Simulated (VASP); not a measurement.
# GdIn (Pm-3m) in VASP: single point with LDA

Aim: the single point of GdIn with LDA.

Everything below comes from runs of VASP 6.6.1. Logs are shortened: lines on timing, memory, paths and dates and some standing lists are left out, and cuts for length are marked.

## Step 1: The cell of the first run

Symmetry: Pm-3m, No. 221, cubic system. Conventional cell: a = 3.830 Å, b = 3.830 Å, c = 3.830 Å, α = 90.00°, β = 90.00°, γ = 90.00°. Within 4.4 Å of Gd (site symmetry m-3m) lie 8 In at 3.32 Å and 6 Gd at 3.83 Å. In (site symmetry m-3m) has 8 Gd at 3.32 Å and 6 In at 3.83 Å within 4.4 Å.

## Step 2: Single point, LDA, collinear spin, ferromagnetic start

Input file INCAR:

```
SYSTEM = GdIn
PREC     = Accurate       ! precision mode
ENCUT    = 520            ! plane-wave cutoff, eV
EDIFF    = 1E-6           ! SCF threshold, eV
ISMEAR   = -1             ! smearing method
SIGMA    = 0.03           ! smearing width, eV
LREAL    = .FALSE.        ! projectors in reciprocal space
LASPH    = .TRUE.         ! aspherical terms in the spheres
NELM     = 150            ! most SCF steps
ALGO     = Normal         ! electronic algorithm
ISIF     = 2              ! what is computed and relaxed
LWAVE    = .FALSE.        ! write WAVECAR
LCHARG   = .FALSE.        ! write CHGCAR
ISPIN    = 2              ! spin polarisation
MAGMOM   = 7 7 0 0        ! initial moments
LORBIT   = 11             ! projections on sites
LMAXMIX  = 6              ! l up to which the mixer works
GGA      = CA             ! functional
NBANDS   = 43             ! bands
```

Input file KPOINTS:

```
regular mesh
0
G
  9 9 5
  0 0 0
```

Input file POSCAR:

```
GdIn
1.0
    3.8300000000      0.0000000000      0.0000000000
    0.0000000000      3.8300000000      0.0000000000
    0.0000000000      0.0000000000      7.6600000000
Gd In
2 2
Direct
    0.0000000000      0.0000000000      0.0000000000
    0.0000000000      0.0000000000      0.5000000000
    0.5000000000      0.5000000000      0.2500000000
    0.5000000000      0.5000000000      0.7500000000
```

Potentials or basis: VASP PAW PBE potentials, release 64 (Gd, In_d).

Launch:

```
$ cat potpaw_PBE.64/Gd/POTCAR potpaw_PBE.64/In_d/POTCAR > POTCAR
$ mpirun -np 1 vasp_std > vasp.out
```

OUTCAR:

```text
SYSTEM = GdIn
   PREC = Accurate
   ENCUT = 520
   EDIFF = 1E-6
   ISMEAR = -1
   LREAL = .FALSE.
   LASPH = .TRUE.
   NELM = 150
   ISIF = 2
   ISPIN = 2
   LORBIT = 11
   GGA = CA

 ion  position               nearest neighbor table
   1  0.000  0.000  0.000-   3 3.32   4 3.32   3 3.32   4 3.32   3 3.32   4 3.32   3 3.32   4 3.32

   2  0.000  0.000  0.500-   3 3.32   4 3.32   3 3.32   4 3.32   3 3.32   4 3.32   3 3.32   4 3.32

   3  0.500  0.500  0.250-   1 3.32   2 3.32   1 3.32   2 3.32   1 3.32   2 3.32   1 3.32   2 3.32
                             4 3.83   4 3.83
   4  0.500  0.500  0.750-   1 3.32   2 3.32   1 3.32   2 3.32   1 3.32   2 3.32   1 3.32   2 3.32
                             3 3.83   3 3.83

  LATTYP: Found a simple tetragonal cell.
 ALAT       =     3.8300000000
 C/A-ratio  =     2.0000000000

  Lattice vectors:

 A1 = (   3.8300000000,   0.0000000000,   0.0000000000)
 A2 = (   0.0000000000,   3.8300000000,   0.0000000000)
 A3 = (   0.0000000000,   0.0000000000,   7.6600000000)

Analysis of symmetry for initial positions (statically):
=====================================================================
 Subroutine PRICEL returns following result:

  LATTYP: Found a simple cubic cell.
 ALAT       =     3.8300000000
[... 12 lines left out ...]
 Subroutine GETGRP returns: Found 16 space group operations
 (whereof 16 operations were pure point group operations)
 out of a pool of 16 trial point group operations.

The static configuration has the point symmetry D_4h.

Analysis of symmetry for dynamics (positions and initial velocities):
=====================================================================
 Subroutine PRICEL returns following result:

  LATTYP: Found a simple cubic cell.
 ALAT       =     3.8300000000
[... 12 lines left out ...]
 Subroutine GETGRP returns: Found 16 space group operations
 (whereof 16 operations were pure point group operations)
 out of a pool of 16 trial point group operations.

The dynamic configuration has the point symmetry D_4h.

Analysis of structural, dynamic, and magnetic symmetry:
=====================================================================
 Subroutine PRICEL returns following result:

  LATTYP: Found a simple cubic cell.
 ALAT       =     3.8300000000
[... 12 lines left out ...]
 Subroutine GETGRP returns: Found 16 space group operations
 (whereof 16 operations were pure point group operations)
 out of a pool of 16 trial point group operations.

The overall configuration has the point symmetry D_4h.

 Subroutine INISYM returns: Found 16 space group operations
 (whereof 16 operations are pure point group operations),
 and found     2 'primitive' translations

----------------------------------------------------------------------------------------

                                     Primitive cell

  volume of cell :      56.1819

  direct lattice vectors                    reciprocal lattice vectors
     3.830000000  0.000000000  0.000000000     0.261096606  0.000000000  0.000000000
     0.000000000  3.830000000  0.000000000     0.000000000  0.261096606  0.000000000
     0.000000000  0.000000000  3.830000000     0.000000000  0.000000000  0.261096606

  length of vectors
     3.830000000  3.830000000  3.830000000     0.261096606  0.261096606  0.261096606

  position of ions in fractional coordinates (direct lattice)
     0.000000000  0.000000000  0.000000000
     0.500000000  0.500000000  0.500000000

  ion indices of the primitive-cell ions
   primitive index   ion index
                 1           1
                 2           3

----------------------------------------------------------------------------------------

 KPOINTS: regular mesh

Automatic generation of k-mesh.
 Grid dimensions read from file:
 generate k-points for:    9    9    5

 Generating k-lattice:

  Cartesian coordinates                     Fractional coordinates (reciprocal lattice)
     0.029010734  0.000000000  0.000000000     0.111111111  0.000000000  0.000000000
     0.000000000  0.029010734  0.000000000     0.000000000  0.111111111  0.000000000
     0.000000000  0.000000000  0.026109661     0.000000000  0.000000000  0.200000000

  Length of vectors
     0.029010734  0.029010734  0.026109661

  Shift w.r.t. Gamma in fractional coordinates (k-lattice)
     0.000000000  0.000000000  0.000000000

 Subroutine IBZKPT returns following result:
 ===========================================

 Found     45 irreducible k-points:

 Following reciprocal coordinates:
            Coordinates               Weight
  0.000000  0.000000  0.000000      1.000000
  0.111111  0.000000  0.000000      4.000000
  0.222222  0.000000  0.000000      4.000000
  0.333333  0.000000  0.000000      4.000000
  0.444444  0.000000  0.000000      4.000000
  0.111111  0.111111  0.000000      4.000000
[... 16 lines left out ...]
  0.333333  0.111111  0.200000     16.000000
  0.444444  0.111111  0.200000     16.000000
 [... further k-points ...]
   k-points           NKPTS =     45   k-points in BZ     NKDIM =     45   number of bands    NBANDS=     43
   number of dos      NEDOS =    301   number of ions     NIONS =      4
   total plane-waves  NPLWV =  47040
   dimension x,y,z NGX =    28 NGY =   28 NGZ =   60
   dimension x,y,z NGXF=    56 NGYF=   56 NGZF=  120
   ions per type =               2   2
   NGX,Y,Z   is equivalent  to a cutoff of  12.15, 12.15, 13.02 a.u.
   NGXF,Y,Z  is equivalent  to a cutoff of  24.31, 24.31, 26.04 a.u.
 SYSTEM =  GdIn
   PREC   = accura    normal or accurate (medium, high low for compatibility)
   ISTART =      0    job   : 0-new  1-cont  2-samecut
   ICHARG =      2    charge: 1-file 2-atom 10-const
   ISPIN  =      2    spin polarized calculation?
   LNONCOLLINEAR =      F non collinear calculations
   LSORBIT =      F    spin-orbit coupling
   LASPH  =      T    aspherical Exc in radial PAW
   ENCUT  =  520.0 eV  38.22 Ry    6.18 a.u.   7.12  7.12 14.24*2*pi/ulx,y,z
   NELM   =    150;   NELMIN=  2; NELMDL= -5     # of ELM steps
   EDIFF  = 0.1E-05   stopping-criterion for ELM
   LREAL  =      F    real-space projection
   EDIFFG = 0.1E-04   stopping-criterion for IOM
   NSW    =      0    number of steps for IOM
   IBRION =     -1    ionic relax: 0-MD 1-quasi-New 2-CG
   NFREE  =      0    steps in history (QN), initial steepest desc. (CG)
   ISIF   =      2    stress and relaxation
   ISYM   =      2    0-nonsym 1-usesym 2-fastsym
   POTIM  = 0.5000    time-step for ionic-motion
   TEBEG  =    0.0;   TEEND  =   0.0 temperature during run
   PSTRESS=    0.0 pullay stress
   NELECT =      62.0000    total number of electrons
   NUPDOWN=      -1.0000    fix difference up-down
   EMIN   =  10.00;   EMAX   =-10.00  energy-range for DOS
   EFERMI =   0.00;   METHOD = LEGACY
   ISMEAR =    -1;   SIGMA  =   0.03  broadening in eV -4-tet -1-fermi 0-gaus
   EFERMI_NEDOS =   21; number of points for ismear=-14 and -15
   IALGO  =     38    algorithm
   IMIX   =      4    mixing-type and parameters
     AMIX     =   0.40;   BMIX     =  1.00
     AMIX_MAG =   1.60;   BMIX_MAG =  1.00
  volume/ion in A,a.u.               =      28.09       189.57
  Fermi-wavevector in a.u.,A,eV,Ry     =   1.342755  2.537438 24.531164  1.802990
  Thomas-Fermi vector in A             =   2.470883
   LORBIT       =     11    0 simple, 1 ext, 2 COOP (PROOUT), +10 PAW based schemes
   GGA     = CA    functional components
   LHFCALC =     F    Hartree Fock is set to
   AEXX    =    0.0000 exact exchange contribution
   IVDW    =     0    specifies the selected vdW correction
   LEPSILON=     F    determine dielectric tensor
   LRPA    =     F    only Hartree local field effects (RPA)
 spin polarized calculation
  energy-cutoff  :      520.00
  volume of cell :      112.36
 maximum number of plane-waves:      3042
   NGX = 15   NGY = 15   NGZ = 29

 number of electron      61.9999995 magnetization      14.2437753

 Free energy of the ion-electron system (eV)
  ---------------------------------------------------
  ext. energy  EPLUGINS =         0.00000000
  ---------------------------------------------------
  free energy    TOTEN  =       -31.94202882 eV

  energy without entropy =      -31.92885972  energy(sigma->0) =      -31.93544427

 E-fermi :   5.0982     XC(G=0): -10.6186

 val. band max:        5.0968721898   @ k =   0.1111   0.1111   0.4000
 cond. band min:       5.1042163543   @ k =   0.1111   0.0000   0.2000
 fundamental gap:      0.0073441645
 Fermi energy:         5.0982206137

 spin component 1

 k-point     1 :       0.0000    0.0000    0.0000
  band No.  band energies     occupation
      1     -39.7982      1.00000
      2     -39.7879      1.00000
      3     -17.5522      1.00000
      4     -17.3124      1.00000
      5     -17.3124      1.00000
      6     -17.3124      1.00000
[... 1093 lines left out ...]
     42       6.9793      0.00000
     43       7.3373      0.00000

 [... further k-points ...]

 spin component 2

 k-point     1 :       0.0000    0.0000    0.0000
  band No.  band energies     occupation
      1     -36.9501      1.00000
      2     -36.9369      1.00000
      3     -15.4985      1.00000
      4     -15.1921      1.00000
      5     -15.1921      1.00000
      6     -15.1899      1.00000
[... 1093 lines left out ...]
     42       7.6150      0.00000
     43       8.1038      0.00000

 [... further k-points ...]

------------------------ aborting loop because EDIFF is reached ----------------------------------------

  FORCE on cell =-STRESS in cart. coord.  units (eV):
  Direction    XX          YY          ZZ          XY          YZ          ZX
  --------------------------------------------------------------------------------------
  -------------------------------------------------------------------------------------
  Total       -3.6691376     -3.6691376     -3.7055337      0.0000000      0.0000000      0.0000000
  in kB      -52.3176546    -52.3176546    -52.8366203      0.0000000      0.0000000      0.0000000
  external PRESSURE =     -52.4906432 kB  Pullay stress =       0.0000000 kB

 VOLUME and BASIS-vectors are now :
 -----------------------------------------------------------------------------
  energy-cutoff  :      520.00
  volume of cell :      112.36
      direct lattice vectors                 reciprocal lattice vectors
     3.830000000  0.000000000  0.000000000     0.261096606  0.000000000  0.000000000
     0.000000000  3.830000000  0.000000000     0.000000000  0.261096606  0.000000000
     0.000000000  0.000000000  7.660000000     0.000000000  0.000000000  0.130548303

 POSITION                                       TOTAL-FORCE (eV/Angst)
 -----------------------------------------------------------------------------------
      0.00000      0.00000      0.00000         0.000000     -0.000000      0.000000
      0.00000      0.00000      3.83000         0.000000     -0.000000      0.000000
      1.91500      1.91500      1.91500         0.000000      0.000000     -0.000000
      1.91500      1.91500      5.74500        -0.000000      0.000000      0.000000
 -----------------------------------------------------------------------------------
    total drift:                                0.000000      0.000000      0.000000

  FREE ENERGIE OF THE ION-ELECTRON SYSTEM (eV)
  ---------------------------------------------------
  free  energy   TOTEN  =       -31.9420288225 eV

  energy  without entropy=      -31.9288597201  energy(sigma->0) =      -31.93544427

 total charge

# of ion       s       p       d       f       tot
--------------------------------------------------
    1        2.033   5.558   0.509   7.082  15.182
    2        2.033   5.558   0.509   7.082  15.182
    3        0.940   0.714   9.830   0.000  11.484
    4        0.940   0.714   9.830   0.000  11.484
--------------------------------------------------
tot          5.945  12.544  20.678  14.164  53.331

 magnetization (x)

# of ion       s       p       d       f       tot
--------------------------------------------------
    1        0.000  -0.055   0.140   6.701   6.787
    2        0.000  -0.055   0.140   6.701   6.787
    3       -0.016  -0.010   0.004   0.000  -0.022
    4       -0.016  -0.010   0.004   0.000  -0.022
--------------------------------------------------
tot         -0.031  -0.131   0.288  13.403  13.529
```

Run time: 71 min. Hardware: 1 thread of Intel Xeon 8259CL, shared host; peak memory 0.44 GiB.

What came out:

```
Free energy                                           : -31.9420 eV
Pressure                                              : -5.2 GPa
Net moment                                            : 14.24 μB per cell
Site moments                                          : Gd +6.79; In -0.02 μB
Valence electrons inside the program's atomic spheres : Gd 15.18; In 11.48
```

Caveat: the cell stands under tension; the PAW data sets were made with another functional, which shifts forces and pressure a little; spin-orbit coupling is left out, which moves the levels of the heavy elements; semilocal functionals describe open f shells poorly, which spoils levels, moments and volumes.
